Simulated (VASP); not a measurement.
# TaRu (P4/mmm) in VASP: further runs

The runs below take TaRu through single point, with r2SCAN.

Program: VASP 6.6.1. These are calculated values, not measurements. Logs are shortened: lines on timing, memory, paths and dates and some standing lists are left out, and cuts for length are marked.

## Step 1: The cell of the first run

The structure is tetragonal, space group P4/mmm (No. 123). Conventional cell: a = 3.235 Å, b = 3.235 Å, c = 3.187 Å, α = 90.00°, β = 90.00°, γ = 90.00°. Ta (site symmetry 4/mmm) has 8 Ru at 2.79 Å and 6 Ta at 3.19 to 3.23 Å within 3.7 Å. Within 3.7 Å of Ru (site symmetry 4/mmm) lie 8 Ta at 2.79 Å and 6 Ru at 3.19 to 3.23 Å.

## Step 2: Single point, r2SCAN (strain +0.0150 x Voigt [1, 1, 0, 0, 0, 0])

Input file POSCAR:

```
TaRu
1.0
    3.2348050000      0.0000000000      0.0000000000
    0.0000000000      3.2348050000      0.0000000000
    0.0000000000      0.0000000000      3.1870000000
Ta Ru
1 1
Direct
    0.5000000000      0.5000000000      0.5000000000
    0.0000000000      0.0000000000      0.0000000000
```

Input file INCAR.step1:

```
ALGO = Normal ; EDIFF = 1E-4
ENCUT = 520 ; GGA = PE
ISMEAR = 0 ; LASPH = True
LCHARG = False ; LREAL = False
LWAVE = True ; NBANDS = 20
NELM = 80 ; PREC = Accurate
SIGMA = 0.15
```

Input file INCAR.step2:

```
ALGO = Normal ; EDIFF = 1E-7
ENCUT = 520 ; ISIF = 2
ISMEAR = 0 ; ISTART = 1
LASPH = True ; LCHARG = True
LELF = True ; LMIXTAU = True
LREAL = False ; LVHAR = True
LWAVE = False ; METAGGA = R2SCAN
NBANDS = 20 ; NELM = 80
PREC = Accurate ; SIGMA = 0.15
```

Input file KPOINTS:

```
k-points
0
Gamma
  16 16 16
```

Potentials or basis: VASP PAW PBE potentials, release 64 (Ta_pv, Ru_pv).

The run is started by

```console
> cat potpaw_PBE.64/Ta_pv/POTCAR potpaw_PBE.64/Ru_pv/POTCAR > POTCAR
> cp INCAR.step1 INCAR
> mpirun -np 1 vasp_std > vasp.out
> cp INCAR.step2 INCAR
> mpirun -np 1 vasp_std > vasp.out
```

OUTCAR:

```text
EDIFF = 1E-7
   ENCUT = 520
   ISIF = 2
   ISMEAR = 0
   ISTART = 1
   LASPH = True
   LREAL = False
   METAGGA = R2SCAN
   NELM = 80
   PREC = Accurate

 ion  position               nearest neighbor table
   1  0.500  0.500  0.500-   2 2.79   2 2.79   2 2.79   2 2.79   2 2.79   2 2.79   2 2.79   2 2.79

   2  0.000  0.000  0.000-   1 2.79   1 2.79   1 2.79   1 2.79   1 2.79   1 2.79   1 2.79   1 2.79

  LATTYP: Found a simple tetragonal cell.
 ALAT       =     3.2348050000
 C/A-ratio  =     0.9852216749

  Lattice vectors:

 A1 = (   3.2348050000,   0.0000000000,   0.0000000000)
 A2 = (   0.0000000000,   3.2348050000,   0.0000000000)
 A3 = (   0.0000000000,   0.0000000000,   3.1870000000)

Analysis of symmetry for initial positions (statically):
=====================================================================
 Subroutine PRICEL returns:
 Original cell was already a primitive cell.

 Routine SETGRP: Setting up the symmetry group for a
 simple tetragonal supercell.

 Subroutine GETGRP returns: Found 16 space group operations
 (whereof 16 operations were pure point group operations)
 out of a pool of 16 trial point group operations.

The static configuration has the point symmetry D_4h.

Analysis of symmetry for dynamics (positions and initial velocities):
=====================================================================
 Subroutine PRICEL returns:
 Original cell was already a primitive cell.

 Routine SETGRP: Setting up the symmetry group for a
 simple tetragonal supercell.

 Subroutine GETGRP returns: Found 16 space group operations
 (whereof 16 operations were pure point group operations)
 out of a pool of 16 trial point group operations.

The dynamic configuration has the point symmetry D_4h.

 Subroutine INISYM returns: Found 16 space group operations
 (whereof 16 operations are pure point group operations),
 and found     1 'primitive' translations

----------------------------------------------------------------------------------------

                                     Primitive cell

  volume of cell :      33.3487

  direct lattice vectors                    reciprocal lattice vectors
     3.234805000  0.000000000  0.000000000     0.309137645  0.000000000  0.000000000
     0.000000000  3.234805000  0.000000000     0.000000000  0.309137645  0.000000000
     0.000000000  0.000000000  3.187000000     0.000000000  0.000000000  0.313774710

  length of vectors
     3.234805000  3.234805000  3.187000000     0.309137645  0.309137645  0.313774710

  position of ions in fractional coordinates (direct lattice)
     0.500000000  0.500000000  0.500000000
     0.000000000  0.000000000  0.000000000

  ion indices of the primitive-cell ions
   primitive index   ion index
                 1           1
                 2           2

----------------------------------------------------------------------------------------

 KPOINTS: k-points

Automatic generation of k-mesh.
 Grid dimensions read from file:
 generate k-points for:   16   16   16

 Generating k-lattice:

  Cartesian coordinates                     Fractional coordinates (reciprocal lattice)
     0.019321103  0.000000000  0.000000000     0.062500000  0.000000000  0.000000000
     0.000000000  0.019321103  0.000000000     0.000000000  0.062500000  0.000000000
     0.000000000  0.000000000  0.019610919     0.000000000  0.000000000  0.062500000

  Length of vectors
     0.019321103  0.019321103  0.019610919

  Shift w.r.t. Gamma in fractional coordinates (k-lattice)
     0.000000000  0.000000000  0.000000000

 Subroutine IBZKPT returns following result:
 ===========================================

 Found    405 irreducible k-points:

 Following reciprocal coordinates:
            Coordinates               Weight
  0.000000  0.000000  0.000000      1.000000
  0.062500  0.000000  0.000000      4.000000
  0.125000  0.000000  0.000000      4.000000
  0.187500  0.000000  0.000000      4.000000
  0.250000  0.000000  0.000000      4.000000
  0.312500  0.000000  0.000000      4.000000
[... 16 lines left out ...]
  0.437500  0.125000  0.000000      8.000000
  0.500000  0.125000  0.000000      4.000000
 [... further k-points ...]
   k-points           NKPTS =    405   k-points in BZ     NKDIM =    405   number of bands    NBANDS=     20
   number of dos      NEDOS =    301   number of ions     NIONS =      2
   total plane-waves  NPLWV =  13824
   dimension x,y,z NGX =    24 NGY =   24 NGZ =   24
   dimension x,y,z NGXF=    48 NGYF=   48 NGZF=   48
   ions per type =               1   1
   NGX,Y,Z   is equivalent  to a cutoff of  12.33, 12.33, 12.52 a.u.
   NGXF,Y,Z  is equivalent  to a cutoff of  24.67, 24.67, 25.04 a.u.
 SYSTEM =  unknown system
   PREC   = accura    normal or accurate (medium, high low for compatibility)
   ISTART =      1    job   : 0-new  1-cont  2-samecut
   ICHARG =      0    charge: 1-file 2-atom 10-const
   ISPIN  =      1    spin polarized calculation?
   LNONCOLLINEAR =      F non collinear calculations
   LSORBIT =      F    spin-orbit coupling
   LASPH  =      T    aspherical Exc in radial PAW
   ENCUT  =  520.0 eV  38.22 Ry    6.18 a.u.   6.01  6.01  5.93*2*pi/ulx,y,z
   NELM   =     80;   NELMIN=  2; NELMDL=  0     # of ELM steps
   EDIFF  = 0.1E-06   stopping-criterion for ELM
   LREAL  =      F    real-space projection
   EDIFFG = 0.1E-05   stopping-criterion for IOM
   NSW    =      0    number of steps for IOM
   IBRION =     -1    ionic relax: 0-MD 1-quasi-New 2-CG
   NFREE  =      0    steps in history (QN), initial steepest desc. (CG)
   ISIF   =      2    stress and relaxation
   ISYM   =      2    0-nonsym 1-usesym 2-fastsym
   POTIM  = 0.5000    time-step for ionic-motion
   TEBEG  =    0.0;   TEEND  =   0.0 temperature during run
   PSTRESS=    0.0 pullay stress
   NELECT =      25.0000    total number of electrons
   NUPDOWN=      -1.0000    fix difference up-down
   EMIN   =  10.00;   EMAX   =-10.00  energy-range for DOS
   EFERMI =   0.00;   METHOD = LEGACY
   ISMEAR =     0;   SIGMA  =   0.15  broadening in eV -4-tet -1-fermi 0-gaus
   EFERMI_NEDOS =   21; number of points for ismear=-14 and -15
   IALGO  =     38    algorithm
   IMIX   =      4    mixing-type and parameters
     AMIX     =   0.40;   BMIX     =  1.00
     AMIX_MAG =   1.60;   BMIX_MAG =  1.00
  volume/ion in A,a.u.               =      16.67       112.52
  Fermi-wavevector in a.u.,A,eV,Ry     =   1.487175  2.810353 30.091862  2.211689
  Thomas-Fermi vector in A             =   2.600369
   LORBIT       =      0    0 simple, 1 ext, 2 COOP (PROOUT), +10 PAW based schemes
   METAGGA = R2SCAN    functional components
   LHFCALC =     F    Hartree Fock is set to
   AEXX    =    0.0000 exact exchange contribution
   IVDW    =     0    specifies the selected vdW correction
   LEPSILON=     F    determine dielectric tensor
   LRPA    =     F    only Hartree local field effects (RPA)
 non-spin polarized calculation
 Gauss-broadening in eV      SIGMA  =   0.15
  energy-cutoff  :      520.00
  volume of cell :       33.35
 maximum number of plane-waves:       918
   NGX = 13   NGY = 13   NGZ = 11

 number of electron      25.0000006 magnetization

 Free energy of the ion-electron system (eV)
  ---------------------------------------------------
  ext. energy  EPLUGINS =         0.00000000
  ---------------------------------------------------
  free energy    TOTEN  =       -74.56845927 eV

  energy without entropy =      -74.53237924  energy(sigma->0) =      -74.55041925

 E-fermi :   8.8955     XC(G=0): -14.1507

 val. band max:        8.8950034311   @ k =   0.0000   0.0000   0.4375
 cond. band min:       8.8960799795   @ k =   0.2500   0.0000   0.5000
 fundamental gap:      0.0010765484
 Fermi energy:         8.8955247873

 k-point     1 :       0.0000    0.0000    0.0000
  band No.  band energies     occupation
      1     -35.6897      2.00000
      2     -35.6858      2.00000
      3     -35.6858      2.00000
      4     -27.5786      2.00000
      5     -27.5786      2.00000
      6     -27.5615      2.00000
[... 12 lines left out ...]
     19      16.7692      0.00000
     20      17.2101      0.00000

 k-point     2 :       0.0625    0.0000    0.0000
  band No.  band energies     occupation
      1     -35.6891      2.00000
      2     -35.6891      2.00000
      3     -35.6852      2.00000
      4     -27.5898      2.00000
      5     -27.5786      2.00000
      6     -27.5614      2.00000
[... 12 lines left out ...]
     19      17.1659      0.00000
     20      17.5780      0.00000

 k-point     3 :       0.1250    0.0000    0.0000
  band No.  band energies     occupation
      1     -35.6984      2.00000
      2     -35.6874      2.00000
      3     -35.6834      2.00000
      4     -27.6215      2.00000
      5     -27.5787      2.00000
      6     -27.5614      2.00000
[... 12 lines left out ...]
     19      17.3021      0.00000
     20      18.1208      0.00000

 k-point     4 :       0.1875    0.0000    0.0000
  band No.  band energies     occupation
      1     -35.7122      2.00000
      2     -35.6849      2.00000
      3     -35.6807      2.00000
      4     -27.6686      2.00000
      5     -27.5789      2.00000
      6     -27.5612      2.00000
[... 12 lines left out ...]
     19      17.3001      0.00000
     20      18.7571      0.00000

 k-point     5 :       0.2500    0.0000    0.0000
  band No.  band energies     occupation
      1     -35.7286      2.00000
      2     -35.6819      2.00000
      3     -35.6775      2.00000
      4     -27.7237      2.00000
      5     -27.5790      2.00000
      6     -27.5611      2.00000
[... 12 lines left out ...]
     19      17.3002      0.00000
     20      18.7575      0.00000

 k-point     6 :       0.3125    0.0000    0.0000
  band No.  band energies     occupation
      1     -35.7448      2.00000
      2     -35.6788      2.00000
      3     -35.6743      2.00000
      4     -27.7783      2.00000
      5     -27.5792      2.00000
      6     -27.5610      2.00000
[... 12 lines left out ...]
     19      17.3002      0.00000
     20      18.7577      0.00000

 k-point     7 :       0.3750    0.0000    0.0000
  band No.  band energies     occupation
      1     -35.7586      2.00000
      2     -35.6763      2.00000
      3     -35.6716      2.00000
      4     -27.8242      2.00000
      5     -27.5794      2.00000
      6     -27.5609      2.00000
[... 12 lines left out ...]
     19      17.3001      0.00000
     20      18.7576      0.00000
[... 277 lines left out ...]
 k-point    20 :       0.2500    0.1250    0.0000
  band No.  band energies     occupation
      1     -35.7286      2.00000
      2     -35.6915      2.00000
      3     -35.6800      2.00000
      4     -27.7198      2.00000
      5     -27.6147      2.00000
      6     -27.5591      2.00000
[... 12 lines left out ...]
     19      17.3001      0.00000
     20      18.7496      0.00000

 k-point    21 :       0.3125    0.1250    0.0000
  band No.  band energies     occupation
      1     -35.7454      2.00000
      2     -35.6893      2.00000
      3     -35.6772      2.00000
      4     -27.7716      2.00000
      5     -27.6135      2.00000
      6     -27.5583      2.00000
[... 12 lines left out ...]
     19      17.3001      0.00000
     20      18.7548      0.00000

 k-point    22 :       0.3750    0.1250    0.0000
  band No.  band energies     occupation
      1     -35.7596      2.00000
      2     -35.6874      2.00000
      3     -35.6748      2.00000
      4     -27.8153      2.00000
      5     -27.6123      2.00000
      6     -27.5576      2.00000
[... 12 lines left out ...]
     19      17.3001      0.00000
     20      18.7557      0.00000

 k-point    23 :       0.4375    0.1250    0.0000
  band No.  band energies     occupation
      1     -35.7691      2.00000
      2     -35.6862      2.00000
      3     -35.6732      2.00000
      4     -27.8443      2.00000
      5     -27.6115      2.00000
      6     -27.5571      2.00000
[... 12 lines left out ...]
     19      17.3001      0.00000
     20      18.7559      0.00000

 k-point    24 :       0.5000    0.1250    0.0000
  band No.  band energies     occupation
      1     -35.7724      2.00000
      2     -35.6857      2.00000
      3     -35.6726      2.00000
      4     -27.8544      2.00000
      5     -27.6112      2.00000
      6     -27.5569      2.00000
[... 12 lines left out ...]
     19      17.3001      0.00000
     20      18.7560      0.00000

 [... further k-points ...]

------------------------ aborting loop because EDIFF is reached ----------------------------------------

  FORCE on cell =-STRESS in cart. coord.  units (eV):
  Direction    XX          YY          ZZ          XY          YZ          ZX
  --------------------------------------------------------------------------------------
  -------------------------------------------------------------------------------------
  Total       -2.5708570     -2.5708570     -3.1598074      0.0000000      0.0000000      0.0000000
  in kB     -123.5123040   -123.5123040   -151.8073908      0.0000000      0.0000000      0.0000000
  external PRESSURE =    -132.9439996 kB  Pullay stress =       0.0000000 kB

 VOLUME and BASIS-vectors are now :
 -----------------------------------------------------------------------------
  energy-cutoff  :      520.00
  volume of cell :       33.35
      direct lattice vectors                 reciprocal lattice vectors
     3.234805000  0.000000000  0.000000000     0.309137645  0.000000000  0.000000000
     0.000000000  3.234805000  0.000000000     0.000000000  0.309137645  0.000000000
     0.000000000  0.000000000  3.187000000     0.000000000  0.000000000  0.313774710

 POSITION                                       TOTAL-FORCE (eV/Angst)
 -----------------------------------------------------------------------------------
      1.61740      1.61740      1.59350         0.000000      0.000000      0.000000
      0.00000      0.00000      0.00000         0.000000      0.000000      0.000000
 -----------------------------------------------------------------------------------
    total drift:                                0.000000      0.000000     -0.000000

  FREE ENERGIE OF THE ION-ELECTRON SYSTEM (eV)
  ---------------------------------------------------
  free  energy   TOTEN  =       -74.5684592682 eV

  energy  without entropy=      -74.5323792365  energy(sigma->0) =      -74.55041925
```

Run time: 8.4 min. Hardware: 1 thread of Oxide Virtual Turin-like, shared host; peak memory 0.33 GiB.

Results:

```yaml
Free_energy: -74.5685 eV
Pressure: -13.3 GPa
Band_gap_on_the_k_mesh: zero (an odd number of electrons rules out a gap without spin polarisation)
```

Stress tensor (GPa, compression positive):
```
-12.35   0.00   0.00
  0.00 -12.35   0.00
  0.00   0.00 -15.18
```

Levels at points of the mesh, in eV from the Fermi level:
```csv
k point,band 9,band 10,band 11,band 12,band 13,band 14,band 15,band 16,band 17,band 18
"(0.00, 0.00, 0.00)",-5.86,-2.53,-2.40,-2.40,0.92,1.13,3.91,3.91,3.92,7.87
"(0.50, 0.00, 0.00)",-3.83,-2.53,-2.45,-2.33,-1.50,-0.08,0.11,0.66,2.31,4.24
"(0.50, 0.50, 0.00)",-4.01,-4.01,-0.39,-0.03,0.15,0.15,1.41,3.95,4.14,4.14
"(0.00, 0.00, 0.50)",-3.78,-2.57,-2.57,-2.24,-1.55,-0.11,-0.11,0.90,2.20,4.58
"(0.50, 0.00, 0.50)",-4.18,-4.16,-0.34,0.18,0.25,0.27,1.65,4.07,4.12,4.17
"(0.50, 0.50, 0.50)",-3.92,-3.04,-3.04,-2.97,-0.30,-0.23,4.14,4.26,7.18,7.92
```

Caveat: the cell differs from its parent crystal (strain +0.0150 x Voigt [1, 1, 0, 0, 0, 0]); the cell stands under tension; the PAW data sets were made with another functional, which shifts forces and pressure a little; spin-orbit coupling is left out, which moves the levels of the heavy elements.

(Part 1 of 2 ends here.)
